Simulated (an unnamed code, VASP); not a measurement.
# CaSe: VASP beside the unnamed code

Aim: how closely do two programs agree when they are given the same cell, functional and k mesh? The cell is a member of a volume series, scaled by 1.04 from a relaxed one, so a pressure remains.

Program: the unnamed code. Level of theory: plane waves, with VASP 6.6.1 beside it; single point at PBEsol. Results are calculated unless marked as measured.

## Step 1: The structure

Symmetry: Fm-3m, No. 225, cubic system. Conventional cell: a = 5.953 Å, b = 5.953 Å, c = 5.953 Å, α = 90.00°, β = 90.00°, γ = 90.00°. Nearest to Ca lie 6 Se at 2.98 Å. Nearest to Se lie 6 Ca at 2.98 Å. Farther neighbours and most contacts between anions are not listed.

## Step 2: unnamed code: single point, PBEsol, volume scaled by 1.04

The unnamed code runs on its default PAW (the set named soft_2) files.

With cell and atoms fixed, the geometry can't cause a difference; cores, projectors, grids and the points listed under the comparison can.

Input file input.yaml:

```yaml
crystal:
  lattice:
    - [0.0, 2.97633372, 2.97633372]
    - [2.97633372, 0.0, 2.97633372]
    - [2.97633372, 2.97633372, 0.0]
  atoms:
    - { symbol: Ca, position: [0.0, 0.0, 0.0] }
    - { symbol: Se, position: [0.5, 0.5, 0.5] }
hamiltonian:
  xc: pbesol
  pseudopotentials: { kind: paw }
kpoints:
  mp_grid: { grid: [10, 10, 10] }
scf:
  occupations: { method: gaussian, width: 0.05 }
  n_extra_bands: 4
output:
  forces: true
  stress: true
  eigenvalues: true
```

Command:

```console
dft run input.yaml --threads 2 --pin off --max-ram 4608MiB --backend cpu --events-out ev --progress --plain --runs-dir out
```

Numbers of over 12 decimals in the logs are rounded to 6 here.

What it wrote:

```text
scf.n_extra_bands = 4 over 13 filled bands (N_el = 26.0): the run solves 17 bands
Engine: dft, aarch64-unknown-linux-gnu
Pseudopotentials: kind: paw
Pseudopotential: Ca, paw, valence charge 10, recommended cutoff 420 eV (normal), Ca.paw
Pseudopotential: Se, paw, valence charge 16, recommended cutoff 420 eV (normal), Se.paw
Functional definition: PBEsol
  exchange = pbesol_x
  correlation = pbesol_c
Crystal: 2 atoms, lattice volume = 52.732 Å³
Basis set: ecut = 420 eV, 965 PW (Γ), exchange–correlation on 60×60×60 points (8 copies of the dense FFT grid, shifted against one another)
Bands: 17, of which v1, the nominal top of the filled ones, is band 13 counted from 1 (12 counted from 0)
Symmetry: 48 space group operations
Space group: Fm-3m (ITA 225), of the structure as read, at distance tolerance 3.7e-5 Å
k-points: 47 of 1000
Non-local potential: Ca, projectors of the file, l = 0: 3, l = 1: 2, l = 2: 2
Non-local potential: Se, projectors of the file, l = 0: 2, l = 1: 2, l = 2: 3, l = 3: 1
PAW form: soft (Blöchl's): semilocal exchange-correlation on the pseudo side does not see the compensation charge
PAW frozen core: Ca, regenerated for the run's functional, and the local potential with it (the file was generated under x = pbe(κ = 0.804, μ = 0.219515), c = pbe(β = 0.066725))
PAW frozen core: Se, regenerated for the run's functional, and the local potential with it (the file was generated under x = pbe(κ = 0.804, μ = 0.219515), c = pbe(β = 0.066725))
PAW one-centre angular grid: Ca, 110 points (default); XC on 64 Gauss nodes
PAW one-centre angular grid: Se, 590 points (default); XC on 64 Gauss nodes
Initial density: superposition of atomic densities (neutral atoms: chi_scale 0, normalization atom), corrected by the library's trained network
Initial wavefunctions: pseudopotential atomic-orbital guess
Functional: x = pbesol(κ = 0.804, μ = 0.123457), c = pbesol(β = 0.046)
SCF iter   1: F=—  HF=-7222.027504 eV  |F-HF|=—  |Δ(HF+E_count)|=         —  Δρ=2.78e-3  dr2=5.63e-3  ethr=1.77e-3  ⟨swp⟩=6.8  Hψ=4626  notcnv=0
preconditioner: auto → none  [insulator: Δε(μ)=1.943 eV  Ē_g=8.784 eV  σ=0.050 eV  W_gap=1.00  n_scr=14 (ndim 8)  ℏωp=14.5 eV  f_vac=0.002  D(μ)=0.00/eV (n_scr^D=0)  ε∞_Penn≈3.7]
SCF iter   2: F=—  HF=-7222.025422 eV  |F-HF|=—  |Δ(HF+E_count)|=   2.08e-3  Δρ=9.92e-4  dr2=3.47e-4  ethr=2.17e-5  ⟨swp⟩=2.2  Hψ=1632  notcnv=0
SCF iter   3: F=—  HF=-7222.025450 eV  |F-HF|=—  |Δ(HF+E_count)|=   2.82e-5  Δρ=3.56e-4  dr2=3.88e-5  ethr=1.34e-6  ⟨swp⟩=2.6  Hψ=1329  notcnv=0
SCF iter   4: F=—  HF=-7222.025462 eV  |F-HF|=—  |Δ(HF+E_count)|=   1.18e-5  Δρ=7.59e-5  dr2=2.12e-6  ethr=1.49e-7  ⟨swp⟩=2.0  Hψ=945  notcnv=0
SCF iter   5: F=—  HF=-7222.025462 eV  |F-HF|=—  |Δ(HF+E_count)|=   3.25e-8  Δρ=1.19e-5  dr2=1.34e-7  ethr=8.14e-9  ⟨swp⟩=2.0  Hψ=1407  notcnv=0
SCF iter   6: F=-7222.025462 eV  HF=-7222.025462 eV  |F-HF|=4.47e-10  |Δ(HF+E_count)|=   3.61e-8  Δρ=3.02e-6  dr2=3.12e-9  ethr=3.85e-10  ⟨swp⟩=4.9  Hψ=3111  notcnv=0
SCF 1 converged in 6 iterations: F = -7222.025462 eV  dr2 = 3.12e-9
  greatest PAW one-centre occupation: 1.000 electrons in one spin orbital (limit 2), on the Se atom at site 1 (counted from 0), in its partial waves of l = 2
SCF converged after 6 iterations
Free energy (F): -7222.025462 eV
Harris-Foulkes:  -7222.025462 eV  (|F-HF|=4.47e-10)
Internal energy: -7222.025462 eV  (E = F + TS)
E sigma→0 (E₀):  -7222.025462 eV
Fermi energy:    7.745830 eV
--- Per-component energies (eV) ---
  E_band       = -519.075243
  E_kinetic    = 397.425992
  E_local      = -3230.826808  (includes V_loc(G=0)·N_el)
  E_nonlocal   = -529.135643
  E_hartree    = 1479.638725
  E_xc         = -240.230087
  E_vxc        = -269.844703  (∫ρ·V_xc dr)
  E_paw        = -2704.071219  (= ΣΔE_a)
  E_vpaw       = 154.026927  (= ΣTr[D̂ρ^β])
  E_aug_tail   = -0.000586  (compensation charges beyond the density's cutoff)
  E_ewald      = -2395.953081
  E_core_change = 1.127245  (= ΣΔE_core)
  E_smearing   = -0.000000  (= −TS)
  E_closure    = -0.000000  (closes the sum)
  Σ components = -7222.025462   (vs F -7222.025462, Δ=0.00e0)
--- Forces (eV/Å), atoms counted from 1 ---
  atom   1  Ca    -0.00000000    -0.00000000    -0.00000000
  atom   2  Se     0.00000000    -0.00000000    -0.00000000
  max |Σ_I F_I| component: 1.51e-29 eV/Å
--- Stress (GPa, compression-positive) ---
       -2.039005       0.000000      -0.000000
        0.000000      -2.039005      -0.000000
       -0.000000       0.000000      -2.039005
  P = ⅓ Tr σ = -2.0390 GPa (-20.390 kbar)
--- Band table (eV; the first three rows and the last of 47) ---
  k-point 0: bands = [... 9 lower, -5.0066, 6.7534, 6.7534, 6.7534, 9.8386, 10.4184, 10.4184, 10.4184]
  k-point 1: bands = [... 9 lower, -4.9488, 6.2141, 6.5974, 6.5974, 10.1927, 10.5570, 10.5570, 10.6722]
  k-point 2: bands = [... 9 lower, -4.7924, 5.2296, 6.2533, 6.2533, 10.3036, 10.9056, 10.9056, 11.7652]
  k-point 46: bands = [... 9 lower, -4.3697, 4.5907, 5.0160, 5.1610, 10.4413, 11.6927, 11.8803, 12.4411]
```

Elapsed: 0.91 s, on 2 threads of Arm Neoverse V2, shared host; peak memory 0.33 GiB.

The column dr2 measures how far the density is from self-consistency, as an energy; F and HF (Harris–Foulkes) agree once it is small.

The run ends at a pressure of -2.04 GPa.

## Step 3: VASP: single point, PBEsol, volume scaled by 1.04

The same cell, functional, mesh and smearing now go to VASP, with its own data sets and cutoff.

Lines of VASP's logs that name or quote its potential files are left out.

The input asks for a relaxation, which ended at its first step since no free force or stress exceeded the threshold; so it serves as a single point.

Input file INCAR:

```
SYSTEM = CaSe
PREC = Accurate
ENCUT = 400
EDIFF = 1E-08
NELM = 100
ISMEAR = 0
SIGMA = 0.05
LREAL = .FALSE.
ALGO = Normal
GGA = PS
NBANDS = 14
LORBIT = 11
LWAVE = .FALSE.
LCHARG = .FALSE.
KPAR = 12
IBRION = 2
NSW = 30
ISIF = 4
EDIFFG = -0.002
```

Input file POSCAR:

```
CaSe
1.0
    0.0000000000      2.9763337207      2.9763337207
    2.9763337207      0.0000000000      2.9763337207
    2.9763337207      2.9763337207      0.0000000000
Ca Se
1 1
Direct
    0.0000000000      0.0000000000      0.0000000000
    0.5000000000      0.5000000000      0.5000000000
```

Input file KPOINTS:

```
Automatic mesh
0
Gamma
10 10 10
0 0 0
```

PAW data sets: Ca_sv and Se (PBE family, release 64).

Command:

```console
mpirun -np 12 vasp_std
```

What it wrote:

```text
[banner, memory and clock lines left out]
running   12 mpi-ranks, on    1 nodes
 distrk:  each k-point on    1 cores,   12 groups
 distr:  one band on    1 cores,    1 groups

 POSCAR found type information on POSCAR CaSe
 POSCAR found :  2 types and       2 ions
|                                                                             |
|           W    W    AA    RRRRR   N    N  II  N    N   GGGG   !!!           |
|           W    W   A  A   R    R  NN   N  II  NN   N  G    G  !!!           |
|           W    W  A    A  R    R  N N  N  II  N N  N  G       !!!           |
|           W WW W  AAAAAA  RRRRR   N  N N  II  N  N N  G  GGG   !            |
|           WW  WW  A    A  R   R   N   NN  II  N   NN  G    G                |
|           W    W  A    A  R    R  N    N  II  N    N   GGGG   !!!           |
|                                                                             |
|     For optimal performance we recommend to set                             |
|       NCORE = 2 up to number-of-cores-per-socket                            |
|     NCORE specifies how many cores store one orbital (NPAR=cpu/NCORE).      |
|     This setting can greatly improve the performance of VASP for DFT.       |
|     The default, NCORE=1 might be grossly inefficient on modern             |
|     multi-core architectures or massively parallel machines. Do your        |
|     Unfortunately you need to use the default for GW and RPA                |
|     calculations (for HF NCORE is supported but not extensively tested      |
|     yet).                                                                   |
|                                                                             |

|                                                                             |
|               ----> ADVICE to this user running VASP <----                  |
|                                                                             |
|     You enforced a specific xc type in the INCAR file but a different       |
|     [... a line on the potential file left out ...]
|     I HOPE YOU KNOW WHAT YOU ARE DOING!                                     |
|                                                                             |

 LDA part: xc-table for (Slater+PW92), standard interpolation
 POSCAR, INCAR and KPOINTS ok, starting setup
 FFT: planning ... GRIDC
 FFT: planning ... GRID_SOFT
 FFT: planning ... GRID
 WAVECAR not read
 entering main loop
       N       E                     dE             d eps       ncg     rms          rms(c)
DAV:   1     0.928922130767E+02    0.92892E+02   -0.64554E+03  1316   0.860E+02
DAV:   2    -0.606998684119E+01   -0.98962E+02   -0.94574E+02  1682   0.233E+02
DAV:   3    -0.100160297484E+02   -0.39460E+01   -0.39135E+01  1788   0.442E+01
DAV:   4    -0.102123197112E+02   -0.19629E+00   -0.19622E+00  1808   0.841E+00
DAV:   5    -0.102144323568E+02   -0.21126E-02   -0.21126E-02  1772   0.889E-01    0.430E+00
DAV:   6    -0.100746954018E+02    0.13974E+00   -0.21695E-01  1562   0.248E+00    0.252E+00
DAV:   7    -0.100602818724E+02    0.14414E-01   -0.93370E-02  1796   0.194E+00    0.739E-01
DAV:   8    -0.100610446361E+02   -0.76276E-03   -0.98609E-03  1496   0.783E-01    0.795E-02
DAV:   9    -0.100611166642E+02   -0.72028E-04   -0.59466E-04  1702   0.221E-01    0.547E-02
DAV:  10    -0.100611723986E+02   -0.55734E-04   -0.93477E-05  1678   0.643E-02    0.136E-02
DAV:  11    -0.100611751946E+02   -0.27961E-05   -0.30717E-05  1550   0.534E-02    0.627E-03
DAV:  12    -0.100611747019E+02    0.49268E-06   -0.16678E-06  1582   0.920E-03    0.328E-03
DAV:  13    -0.100611743426E+02    0.35932E-06   -0.59440E-07  1610   0.544E-03    0.107E-03
DAV:  14    -0.100611743674E+02   -0.24805E-07   -0.94207E-09  1242   0.737E-04    0.816E-04
DAV:  15    -0.100611743993E+02   -0.31858E-07   -0.44444E-09   742   0.567E-04    0.229E-04
DAV:  16    -0.100611744088E+02   -0.94876E-08   -0.17415E-09   682   0.260E-04
   1 F= -.10061174E+02 E0= -.10061174E+02  d E =-.100612E+02
 curvature:   0.00 expect dE= 0.000E+00 dE for cont linesearch  0.000E+00
 trial: gam= 0.00000 g(F)=  0.463E-62 g(S)=  0.135E-32 ort = 0.000E+00 (trialstep = 0.100E+01)
 search vector abs. value=  0.100E-09
 reached required accuracy - stopping structural energy minimisation
```

OUTCAR, selected parts (step 3):

```text
ion  position               nearest neighbor table
   1  0.000  0.000  0.000-   2 2.98   2 2.98   2 2.98   2 2.98   2 2.98   2 2.98
   2  0.500  0.500  0.500-   1 2.98   1 2.98   1 2.98   1 2.98   1 2.98   1 2.98

  LATTYP: Found a face centered cubic cell.
 ALAT       =     5.9526674414

 Subroutine GETGRP returns: Found 48 space group operations
 (whereof 48 operations were pure point group operations)

The static configuration has the point symmetry O_h .

 Found     47 irreducible k-points:

   k-points           NKPTS =     47   k-points in BZ     NKDIM =     47   number of bands    NBANDS=     14

   dimension x,y,z NGX =    28 NGY =   28 NGZ =   28
   dimension x,y,z NGXF=    56 NGYF=   56 NGZF=   56

   ENCUT  =  400.0 eV  29.40 Ry    5.42 a.u.   6.86  6.86  6.86*2*pi/ulx,y,z

   NELECT =      16.0000    total number of electrons

 k-points in reciprocal lattice and weights: Automatic mesh
   0.00000000  0.00000000  0.00000000       0.001
   0.10000000  0.00000000  0.00000000       0.008
   0.20000000  0.00000000  0.00000000       0.008
   0.30000000  0.00000000  0.00000000       0.008
   0.40000000  0.00000000  0.00000000       0.008
   0.50000000  0.00000000  0.00000000       0.004
   0.10000000  0.10000000  0.00000000       0.006
   0.20000000  0.10000000  0.00000000       0.024
   0.30000000  0.10000000  0.00000000       0.024
[...]
-0.30000000  0.40000000  0.20000000       0.024
  -0.30000000  0.50000000  0.20000000       0.012

 average (electrostatic) potential at core
       1 -46.1920       2 -54.2134

 E-fermi :   2.4740

 k-point     1 :       0.0000    0.0000    0.0000
  band No.  band energies     occupation
    ...
      4     -18.4545      2.00000
      5      -9.5462      2.00000
      6       2.2136      2.00000
      7       2.2136      2.00000
      8       2.2136      2.00000
      9       5.2962      0.00000
     10       5.8698      0.00000
     11       5.8698      0.00000
     12       5.8698      0.00000
     13       6.4527      0.00000
    ...

 k-point     2 :       0.1000    0.0000    0.0000
  band No.  band energies     occupation
    ...
      4     -18.4552      2.00000
      5      -9.4880      2.00000
      6       1.6727      2.00000
      7       2.0564      2.00000
      8       2.0564      2.00000
      9       5.6479      0.00000
     10       6.0089      0.00000
     11       6.0089      0.00000
     12       6.1274      0.00000
     13       6.7102      0.00000
    ...

 k-point     3 :       0.2000    0.0000    0.0000
  band No.  band energies     occupation
    ...
      4     -18.4571      2.00000
      5      -9.3305      2.00000
      6       0.6856      2.00000
      7       1.7099      2.00000
      8       1.7099      2.00000
      9       5.7571      0.00000
     10       6.3587      0.00000
     11       6.3587      0.00000
     12       7.2237      0.00000
     13       7.3928      0.00000
    ...

  Total       -0.6191207     -0.6191207     -0.6191207      0.0000000      0.0000000      0.0000000
  in kB      -18.8109628    -18.8109628    -18.8109628      0.0000000      0.0000000      0.0000000
  external PRESSURE =     -18.8109628 kB  Pullay stress =       0.0000000 kB

  energy-cutoff  :      400.00
  volume of cell :       52.73
      direct lattice vectors                 reciprocal lattice vectors
     0.000000000  2.976333721  2.976333721    -0.167991915  0.167991915  0.167991915
     2.976333721  0.000000000  2.976333721     0.167991915 -0.167991915  0.167991915
     2.976333721  2.976333721  0.000000000     0.167991915  0.167991915 -0.167991915

 POSITION                                       TOTAL-FORCE (eV/Angst)
 -----------------------------------------------------------------------------------
      0.00000      0.00000      0.00000         0.000000      0.000000      0.000000
      2.97633      2.97633      2.97633        -0.000000      0.000000     -0.000000
 -----------------------------------------------------------------------------------
    total drift:                                0.000000      0.000000      0.000000

  FREE ENERGIE OF THE ION-ELECTRON SYSTEM (eV)
  ---------------------------------------------------
  free  energy   TOTEN  =       -10.0611744088 eV

  energy  without entropy=      -10.0611744088  energy(sigma->0) =      -10.06117441

 reached required accuracy - stopping structural energy minimisation

 total charge
# of ion       s       p       d       tot
------------------------------------------
    1        2.032   5.848   0.234   8.114
    2        1.432   2.468   0.005   3.905
--------------------------------------------------
tot          3.464   8.316   0.239  12.020

[... 3 further parts left out ...]
```

CONTCAR:

```
CaSe
   1.00000000000000
     0.0000000000000000    2.9763337207000000    2.9763337207000000
     2.9763337207000000    0.0000000000000000    2.9763337207000000
     2.9763337207000000    2.9763337207000000    0.0000000000000000
  Ca              Se
     1     1
Direct
     0.0000000000000000    0.0000000000000000    0.0000000000000000
     0.5000000000000000    0.5000000000000000    0.5000000000000000
```

## Step 4: Differences

Known differences besides the potentials themselves: the data sets hold 26 valence electrons in the unnamed code (default PAW (the set named soft_2) files) and 16 in VASP; the cutoff is 420 eV in the unnamed code and 400 eV in VASP; the unnamed code makes its cores anew for this functional, VASP keeps those of its PBE data sets; VASP leaves aspherical gradient terms in its spheres out (LASPH is not set), the unnamed code keeps them. Total energies have different zeros and are not compared.

Both answers:

| quantity | unnamed code | VASP | difference |
| --- | --- | --- | --- |
| pressure (GPa) | -2.04 | -1.88 | -0.16 |
| gap on the k mesh (eV) | 1.985 | 1.973 | +0.012 |

A gap on the mesh is an upper bound, since the band edges may lie between its points.

## Step 5: unnamed code: single point, PBEsol, volume scaled by 0.98

A single point gives forces, pressure and levels at one fixed geometry, so differences don't come from the geometry; what else differs is listed under the comparison. The cell compared in this pair holds 49.69 Å³, against 52.73 Å³ for the pair before.

The cell is a member of a volume series, scaled by 0.98 from a relaxed one, so a pressure remains.

input.yaml, the sections that differ from step 2:

```yaml
crystal:
  lattice:
    - [0.0, 2.91795912, 2.91795912]
    - [2.91795912, 0.0, 2.91795912]
    - [2.91795912, 2.91795912, 0.0]
  atoms:
    - { symbol: Ca, position: [0.0, 0.0, 0.0] }
    - { symbol: Se, position: [0.5, 0.5, 0.5] }
# hamiltonian, kpoints, scf, output: as in step 2
```

Command:

```console
dft run input.yaml --threads 2 --pin off --max-ram 4608MiB --backend cpu --events-out ev --progress --plain --runs-dir out
```

What it wrote:

```text
[...]
Crystal: 2 atoms, lattice volume = 49.690 Å³
Basis set: ecut = 420 eV, 941 PW (Γ), exchange–correlation on 60×60×60 points (8 copies of the dense FFT grid, shifted against one another)
Bands: 17, of which v1, the nominal top of the filled ones, is band 13 counted from 1 (12 counted from 0)
Symmetry: 48 space group operations
[...]
k-points: 47 of 1000
[...]
--- Band table (eV; the first three rows and the last of 47) ---
  k-point 0: bands = [... 9 lower, -4.5232, 7.4467, 7.4467, 7.4467, 10.8530, 11.0831, 11.0831, 11.0831]
  k-point 1: bands = [... 9 lower, -4.4557, 6.8783, 7.2690, 7.2690, 11.0135, 11.2338, 11.2338, 11.5556]
  k-point 2: bands = [... 9 lower, -4.2729, 5.8297, 6.8833, 6.8833, 11.0446, 11.6109, 11.6109, 12.7609]
  k-point 46: bands = [... 9 lower, -3.7966, 5.1394, 5.5835, 5.7272, 11.1296, 12.4817, 12.7376, 13.3589]
[key lines of the parts left out:]
SCF converged after 6 iterations
Free energy (F): -7222.037750 eV
Fermi energy:    8.364184 eV
P = ⅓ Tr σ = 0.8954 GPa (8.954 kbar)
```

The job ended after 0.88 s (2 threads; peak memory 0.33 GiB).

The run ends at a pressure of 0.90 GPa.

(Part 1 of 2 ends here.)

[Lines on the potential files, build, host, timing and source positions are cut from VASP's logs without a mark.]

[Logs are printed without paths, hosts, clocks, repeated set-up lines and the standing remarks that a program may print on its own settings, such as how far it seeks lower states.]

[Hosts, paths, dates, database ids (printed as entryN), source tags and the programs' standing remarks are cut or masked in the printed files.]
